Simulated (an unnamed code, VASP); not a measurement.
# H4C2SeSO2 in two plane-wave programs, part 2 of 2

Wanted: the spread between two codes on one cell, functional and k mesh. The cell is taken from a series of runs on this material, whose earlier steps may have relaxed, scaled, displaced or heated it; both programs get it as it stands.

VASP 6.6.1 and the unnamed code.

So far. Step 2 (VASP: single point, HSE06): The run ends at a pressure of -2.94 GPa, with forces up to 1.6 eV/Å.

### Step 3. The unnamed code: single point, HSE06

Level of this step: the unnamed code beside VASP: Kohn-Sham DFT, plane waves, HSE06 (unnamed code).

The unnamed code runs on its PAW soft_1 files.

The same cell, functional and mesh now go to the unnamed code, which takes its cutoff from its data sets.

File input.yaml:

```yaml
crystal:
  lattice:
    - [5.6201, 0.0, 0.0]
    - [0.0, 5.429, 0.0]
    - [-4.1064155037, 0.0, 7.782155437]
  atoms:
    - { symbol: H, position: [0.9903275064, 0.7473635647, 0.4660418871] }
    - { symbol: H, position: [0.9903275064, 0.2526364353, 0.9660418871] }
    - { symbol: H, position: [0.9526666536, 0.4949916995, 0.3188623577] }
    - { symbol: H, position: [0.9526666536, 0.5050083005, 0.8188623577] }
    - { symbol: H, position: [0.3242621606, 0.9254302466, -0.0008390993] }
    - { symbol: H, position: [0.3242621606, 0.0745697534, 0.4991609007] }
    - { symbol: H, position: [0.4578783155, 0.1133202744, 0.1941292844] }
    - { symbol: H, position: [0.4578783155, 0.8866797256, 0.6941292844] }
    - { symbol: C, position: [0.8719629278, 0.6686019466, 0.3380623345] }
    - { symbol: C, position: [0.8719629278, 0.3313980534, 0.8380623345] }
    - { symbol: C, position: [0.4713629967, 0.9401030733, 0.1349322238] }
    - { symbol: C, position: [0.4713629967, 0.0598969267, 0.6349322238] }
    - { symbol: Se, position: [0.4847737869, 0.6468803937, 0.274117174] }
    - { symbol: Se, position: [0.4847737869, 0.3531196063, 0.774117174] }
    - { symbol: S, position: [0.8080090367, 0.8871242417, 0.1698405285] }
    - { symbol: S, position: [0.8080090367, 0.1128757583, 0.6698405285] }
    - { symbol: O, position: [0.9794800703, 0.1049310127, 0.2322299963] }
    - { symbol: O, position: [0.9794800703, 0.8950689873, 0.7322299963] }
    - { symbol: O, position: [0.8018265455, 0.7599013105, 0.0217933131] }
    - { symbol: O, position: [0.8018265455, 0.2400986895, 0.5217933131] }
kpoints:
  mp_grid: { grid: [4, 4, 2] }
  band_path:
    path:
      - [0.0, 0.0, 0.0]
      - [0.0, 0.5, 0.0]
      - [0.0, 0.5, 0.5]
      - [0.0, 0.0, 0.5]
      - [-0.5, 0.0, 0.5]
      - [-0.5, 0.5, 0.5]
      - [-0.5, 0.5, 0.0]
      - [-0.5, 0.0, 0.0]
      - [-0.5, 0.45, 0.0]
    npoints: 1
hamiltonian:
  xc: hse06
  pseudopotentials: { kind: paw, paw: { folder: soft_1 } }
scf:
  occupations: { method: fixed }
  n_extra_bands: 10
output:
  eigenvalues: true
```

On the command line:

```bash
$ dft run input.yaml --threads 2 --pin off --max-ram 92160MiB --backend cuda --events-out ev --progress --plain --runs-dir out --devices 1 --max-vram 13GiB
```

Numbers of over 12 decimals in the logs are rounded to 6 here.

Output:

```text
scf.n_extra_bands = 10 over 46 filled bands (N_el = 92.0): the run solves 56 bands
GPUs: using 1 of 1 available (devices: 1).
Engine: dft, x86_64-unknown-linux-gnu
Pseudopotentials: kind: paw
Pseudopotential: H, paw, valence charge 1, recommended cutoff 420 eV (normal), soft_1/H.paw
Pseudopotential: C, paw, valence charge 4, recommended cutoff 420 eV (normal), soft_1/C.paw
Pseudopotential: Se, paw, valence charge 16, recommended cutoff 420 eV (normal), soft_1/Se.paw
Pseudopotential: S, paw, valence charge 6, recommended cutoff 420 eV (normal), soft_1/S.paw
Pseudopotential: O, paw, valence charge 6, recommended cutoff 420 eV (normal), soft_1/O.paw
Functional definition: HSE06
  parameter a = 0.25
  parameter omega = 0.11/bohr
  exchange = pbe_x - a*pbe_x_sr(omega) + a*exact_x_sr(omega)
  correlation = pbe_c
davidson cushion auto → on  (no smearing: the cushion is to keep the highest requested band from converging to the state above it; pin scf.eigensolver.cushion to override)
device memory: the entry about to start is reckoned to put 2.9 GiB on a device that reports 36.2 GiB free (of which the cap on the GPU budget leaves the run 13.0 GiB)
GPU FFT provider: cuFFT
GPU libraries: cuBLAS 13.8.2, cuFFT 12.4.0, cuSOLVER 12.3.4
Crystal: 20 atoms, lattice volume = 237.445 Å³
Basis set: ecut = 420 eV, 4629 PW (Γ)
Bands: 56, of which v1, the nominal top of the filled ones, is band 46 counted from 1 (45 counted from 0)
Symmetry: 2 space group operations
Space group: Pc (ITA 7), of the structure as read, at distance tolerance 6.2e-5 Å
k-points: 18 of 32 (time reversal used)
Non-local potential: H, projectors of the file, l = 0: 2, l = 1: 1
Non-local potential: C, projectors of the file, l = 0: 2, l = 1: 2, l = 2: 1
Non-local potential: Se, projectors of the file, l = 0: 2, l = 1: 2, l = 2: 3, l = 3: 1
Non-local potential: S, projectors of the file, l = 0: 2, l = 1: 2, l = 2: 1
Non-local potential: O, projectors of the file, l = 0: 2, l = 1: 2, l = 2: 1
PAW form: soft (Blöchl's): semilocal exchange-correlation on the pseudo side does not see the compensation charge
PAW frozen core: C, regenerated for the run's functional, and the local potential with it (the file was generated under x = pbe(κ = 0.804, μ = 0.219515), c = pbe(β = 0.066725))
PAW frozen core: Se, regenerated for the run's functional, and the local potential with it (the file was generated under x = pbe(κ = 0.804, μ = 0.219515), c = pbe(β = 0.066725))
PAW frozen core: S, regenerated for the run's functional, and the local potential with it (the file was generated under x = pbe(κ = 0.804, μ = 0.219515), c = pbe(β = 0.066725))
PAW frozen core: O, regenerated for the run's functional, and the local potential with it (the file was generated under x = pbe(κ = 0.804, μ = 0.219515), c = pbe(β = 0.066725))
PAW one-centre angular grid: H, 110 points (default); XC on 64 Gauss nodes
PAW one-centre angular grid: C, 110 points (default); XC on 64 Gauss nodes
PAW one-centre angular grid: Se, 590 points (default); XC on 64 Gauss nodes
PAW one-centre angular grid: S, 110 points (default); XC on 64 Gauss nodes
PAW one-centre angular grid: O, 110 points (default); XC on 96 Gauss nodes
Initial density: superposition of atomic densities (chi_scale 0.1, normalization cell, long waves kept (reshape's long-wave potential 0.22 eV rms))
Initial wavefunctions: pseudopotential atomic-orbital guess
GPU buffer pool allocated for 96000 grid points (all kernels)
GPU transforms: local potential and band sums: pruned to the plane-wave sphere, on 40×40×60
Functional: x = pbe(κ = 0.804, μ = 0.219515), c = pbe(β = 0.066725), warm-up for x = pbe(κ = 0.804, μ = 0.219515) + 0.25 (exact − pbe) at short range (hse, ω = 0.207870 Å⁻¹), c = pbe(β = 0.066725); HSE06 as pw.x's `hse` composes it (authors' and Libxc's form: `xc: wpbeh`)
SCF iter   1: F=—  HF=-16149.648128 eV  |F-HF|=—  |Δ(HF+E_count)|=         —  Δρ=1.11e-1  dr2=3.66e1  ethr=1.00e-1  ⟨swp⟩=5.2  Hψ=3504  notcnv=0
preconditioner: auto → none  [insulator: Δε(μ)=3.355 eV  Ē_g=12.995 eV  n_scr=46 (ndim 8)  ℏωp=20.4 eV  f_vac=0.033]
SCF iter   2: F=—  HF=-16140.203847 eV  |F-HF|=—  |Δ(HF+E_count)|=    9.44e0  Δρ=5.76e-2  dr2=6.86e0  ethr=3.97e-2  ⟨swp⟩=4.0  Hψ=2891  notcnv=0
SCF iter   3: F=—  HF=-16138.614906 eV  |F-HF|=—  |Δ(HF+E_count)|=    1.59e0  Δρ=2.43e-2  dr2=8.40e-1  ethr=7.45e-3  ⟨swp⟩=3.2  Hψ=2646  notcnv=0
SCF iter   4: F=—  HF=-16138.557923 eV  |F-HF|=—  |Δ(HF+E_count)|=   5.70e-2  Δρ=1.33e-2  dr2=4.25e-1  ethr=9.13e-4  ⟨swp⟩=3.2  Hψ=2861  notcnv=0
iter 5 solved again at ethr=7.87e-6 eV; its pass at ethr=4.62e-4 eV (dr2=7.24e-3 eV) is discarded
SCF iter   5: F=—  HF=-16138.464501 eV  |F-HF|=—  |Δ(HF+E_count)|=   9.34e-2  Δρ=2.28e-3  dr2=6.18e-3  ethr=7.87e-6  ⟨swp⟩=4.6  Hψ=5757  notcnv=0
eigensolver tolerance schedule: the retry pair's looser diagonalisation over-reported the residual by 0.17 of it (diagonalisation noise at 0.17 of the residual, at the tolerance the schedule requests for it); recorded, not acted on — ethr = c·dr2/N_el stays at c = 1.0e-1
SCF iter   6: F=—  HF=-16138.464693 eV  |F-HF|=—  |Δ(HF+E_count)|=   1.92e-4  Δρ=9.91e-4  dr2=1.34e-3  ethr=6.72e-6  ⟨swp⟩=3.9  Hψ=2574  notcnv=0
[...]
GPU FFT provider: cuFFT
GPU libraries: cuBLAS 13.8.2, cuFFT 12.4.0, cuSOLVER 12.3.4
Initial density: handed on by an earlier stage of this run
Initial wavefunctions: those handed on with the density
GPU buffer pool allocated for 96000 grid points (all kernels)
GPU transforms: local potential and band sums: pruned to the plane-wave sphere, on 40×40×60
Functional: x = pbe(κ = 0.804, μ = 0.219515) + 0.25 (exact − pbe) at short range (hse, ω = 0.207870 Å⁻¹), c = pbe(β = 0.066725); HSE06 as pw.x's `hse` composes it (authors' and Libxc's form: `xc: wpbeh`)
Exchange kernel: α = 0.2500, screened, ω = 0.2079 Å⁻¹, Wigner–Seitz truncation, v(0) = 1044.4908 eV·Å³, q-mesh 4×4×2, nearest image of the exchange supercell L = 17.60 Å, pair-density grid 30×30×48, without the augmentation charges, whose exchange is taken in its separable form by FFT convolution over the k-point mesh (sized by the pseudopotential files, 36×40×54 at the most), smooth part of the exact exchange by density-matrix convolution in up to 7.03 GiB of GPU memory as planned if the GPU has room (build and FFT work areas not counted)
Frozen-core exchange: fock
SCF iter   1: F=—  HF=-16141.755617 eV  |F-HF|=—  |Δ(HF+E_count)|=         —  Δρ=7.48e-3  dr2=1.34e-1  ethr=3.95e-6  ⟨swp⟩=9.3  Hψ=5500  notcnv=0
preconditioner: auto → none  [insulator: Δε(μ)=4.215 eV  Ē_g=13.292 eV  n_scr=46 (ndim 8)  ℏωp=19.3 eV  f_vac=0.116]
SCF iter   2: F=—  HF=-16141.707924 eV  |F-HF|=—  |Δ(HF+E_count)|=   4.77e-2  Δρ=2.29e-3  dr2=1.14e-2  ethr=3.95e-6  ⟨swp⟩=5.0  Hψ=4106  notcnv=0
SCF iter   3: F=—  HF=-16141.736309 eV  |F-HF|=—  |Δ(HF+E_count)|=   2.84e-2  Δρ=1.40e-3  dr2=3.30e-3  ethr=3.95e-6  ⟨swp⟩=5.0  Hψ=3452  notcnv=0
SCF iter   4: F=—  HF=-16141.735304 eV  |F-HF|=—  |Δ(HF+E_count)|=   1.01e-3  Δρ=4.30e-4  dr2=2.98e-4  ethr=3.45e-6  ⟨swp⟩=3.1  Hψ=2633  notcnv=0
SCF iter   5: F=—  HF=-16141.735895 eV  |F-HF|=—  |Δ(HF+E_count)|=   5.92e-4  Δρ=3.76e-4  dr2=2.43e-4  ethr=2.71e-7  ⟨swp⟩=5.3  Hψ=3591  notcnv=0
SCF iter   6: F=-16141.735831 eV  HF=-16141.735837 eV  |F-HF|=5.95e-6  |Δ(HF+E_count)|=   5.78e-5  Δρ=6.13e-5  dr2=1.11e-5  ethr=2.60e-7  ⟨swp⟩=3.2  Hψ=2626  notcnv=0
SCF 2 stopped early in 6 iterations: F = -16141.735831 eV  dr2 = 1.11e-5
  greatest PAW one-centre occupation: 1.000 electrons in one spin orbital (limit 2), on the Se atom at site 13 (counted from 0), in its partial waves of l = 2
hybrid outer 1: dexx = +3.486e-2 eV, tail = 1.62e-4 eV
GPU FFT provider: cuFFT
GPU libraries: cuBLAS 13.8.2, cuFFT 12.4.0, cuSOLVER 12.3.4
GPU buffer pool allocated for 96000 grid points (all kernels)
GPU transforms: local potential and band sums: pruned to the plane-wave sphere, on 40×40×60
Exchange kernel: α = 0.2500, screened, ω = 0.2079 Å⁻¹, Wigner–Seitz truncation, v(0) = 1044.4908 eV·Å³, q-mesh 4×4×2, nearest image of the exchange supercell L = 17.60 Å, pair-density grid 30×30×48, without the augmentation charges, whose exchange is taken in its separable form by FFT convolution over the k-point mesh (sized by the pseudopotential files, 36×40×54 at the most), smooth part of the exact exchange by density-matrix convolution in up to 7.03 GiB of GPU memory as planned if the GPU has room (build and FFT work areas not counted)
Frozen-core exchange: fock
SCF iter   1: F=—  HF=-16141.735993 eV  |F-HF|=—  |Δ(HF+E_count)|=         —  Δρ=7.46e-5  dr2=9.05e-6  ethr=8.81e-7  ⟨swp⟩=5.2  Hψ=2430  notcnv=0
preconditioner: auto → none  [insulator: Δε(μ)=4.223 eV  Ē_g=13.276 eV  n_scr=46 (ndim 8)  ℏωp=19.3 eV  f_vac=0.123]
iter 2 solved again at ethr=5.85e-10 eV; its pass at ethr=8.27e-9 eV (dr2=5.38e-7 eV) is discarded
SCF iter   2: F=—  HF=-16141.735993 eV  |F-HF|=—  |Δ(HF+E_count)|=   4.00e-7  Δρ=2.25e-5  dr2=7.31e-7  ethr=5.85e-10  ⟨swp⟩=2.1  Hψ=5798  notcnv=0
SCF iter   3: F=—  HF=-16141.735995 eV  |F-HF|=—  |Δ(HF+E_count)|=   1.38e-6  Δρ=1.12e-5  dr2=3.30e-7  ethr=5.85e-10  ⟨swp⟩=6.9  Hψ=3448  notcnv=0  defer=9
SCF iter   4: F=-16141.735994 eV  HF=-16141.735994 eV  |F-HF|=1.48e-8  |Δ(HF+E_count)|=   8.83e-8  Δρ=2.82e-6  dr2=1.81e-8  ethr=3.41e-10  ⟨swp⟩=3.0  Hψ=2686  notcnv=0
SCF 3 converged in 4 iterations: F = -16141.735994 eV  dr2 = 1.81e-8
hybrid outer 2: dexx = +1.805e-6 eV, tail = 8.18e-8 eV, Δε = 2.83e-3 eV (about 9.53e-5 eV left of the loop's levels)
device memory: the entry about to start is reckoned to put 1.5 GiB on a device that reports 40.2 GiB free (of which the cap on the GPU budget leaves the run 13.0 GiB)
NSCF: frozen V_eff on 9 k-points
hybrid SCF converged: 2 outer / 10 inner (+7 warm-up), last move |dexx| = 1.81e-6 eV, tail = 8.18e-8 eV
Stability not checked: this state was not tested for a lower state beside it, because the functional holds exact exchange (a hybrid, or Hartree-Fock), whose exchange loop this test does not read (fock_operator; see scf.lower_state_search)
Free energy (F): -16141.735995 eV
Frozen-core exchange: fock
Harris-Foulkes:  -16141.735995 eV  (|F-HF|=1.48e-8)
Internal energy: -16141.735995 eV  (E = F + TS)
E sigma→0 (E₀):  -16141.735995 eV
Fermi energy:    2.102654 eV
--- Per-component energies (eV) ---
  E_band       = -1445.281379
  E_kinetic    = 1585.088588
  E_local      = -9785.943558  (includes V_loc(G=0)·N_el)
  E_nonlocal   = -345.238794
  E_hartree    = 4468.756202
  E_xc         = -721.301807
  E_vxc        = -829.136337  (∫ρ·V_xc dr)
  E_exx        = -288.259123  (= α·E_x^exact, valence–valence)
  E_paw        = -6417.017125  (= ΣΔE_a)
  E_vpaw       = -431.035610  (= ΣTr[D̂ρ^β])
  E_aug_tail   = -0.005970  (compensation charges beyond the density's cutoff)
  E_ewald      = -4635.310255
  E_core_change = -2.504152  (= ΣΔE_core)
  E_smearing   = -0.000000  (= −TS)
  E_closure    = 0.000000  (closes the sum)
  Σ components = -16141.735995   (vs F -16141.735995, Δ=-1.82e-12)
--- Band table (eV; the first three rows and the last of 18) ---
  k-point 0: bands = [... 42 lower, -0.1401, -0.1166, 1.4560, 1.5137, 7.0999, 7.4039, 8.0090, 8.0929, ... 6 higher]
  k-point 1: bands = [... 42 lower, -0.1474, -0.1474, 1.5187, 1.5187, 7.0981, 7.0981, 8.0414, 8.0414, ... 6 higher]
  k-point 2: bands = [... 42 lower, -0.2902, -0.0811, 1.5545, 1.7880, 6.8259, 7.3166, 7.9869, 8.1622, ... 6 higher]
  k-point 17: bands = [... 42 lower, -0.3983, -0.3983, 1.8352, 1.8352, 6.5807, 6.5807, 7.4120, 7.4120, ... 6 higher]
```

It took 76 s on 1 × NVIDIA H100 80GB HBM3 (shared by up to 6 runs) with 2 threads of AMD EPYC 7R13 (Zen 3), shared host; peak memory 1.8 GiB.

Reading the cycles: dr2 is the Hartree energy of the density residual (eV), the measure of convergence; HF is the Harris–Foulkes estimate of the energy, which meets the free energy F at convergence.

### Step 4. Differences

Known differences besides the potentials themselves: exact exchange at q = 0 is treated differently, which shows on coarse meshes; VASP keeps PBE cores, the unnamed code makes them for the functional; fixed occupations in the unnamed code, narrow Gaussian smearing in VASP; the data sets hold 92 valence electrons in the unnamed code (on its PAW soft_1 files) and 72 in VASP; the cutoff is 420 eV in the unnamed code and 520 eV in VASP; VASP takes a coarser grid for exact exchange (PRECFOCK = Fast). Total energies have different zeros and are not compared.

The two programs side by side:

| quantity | unnamed code | VASP | difference |
| --- | --- | --- | --- |
| gap on the k mesh (eV) | 4.223 | 4.232 | -0.009 |

A gap on the mesh is an upper bound, since the band edges may lie between its points.

### Step 5. Results

```json
{
 "difference in gap on the k mesh (single point, HSE06)": "-0.0086 eV"
}
```

In words: The difference in gap on the k mesh is -0.0086 eV (single point, HSE06), within the 0.08 eV picked in this series as the mark of a large difference. The data sets hold unlike numbers of valence electrons (92 in the unnamed code and 72 in VASP), so part of the differences may come from the potentials. How closely two codes agree says nothing of how well the functional describes the real material.

[Lines on the potential files, build, host, timing and source positions are cut from VASP's logs without a mark.]

[Logs are printed without paths, hosts, clocks, repeated set-up lines and the standing remarks that a program may print on its own settings, such as how far it seeks lower states.]

[Hosts, paths, dates, database ids (printed as entryN), source tags and the programs' standing remarks are cut or masked in the printed files.]

[VASP runs that did not converge can be left out without a line of their own.]
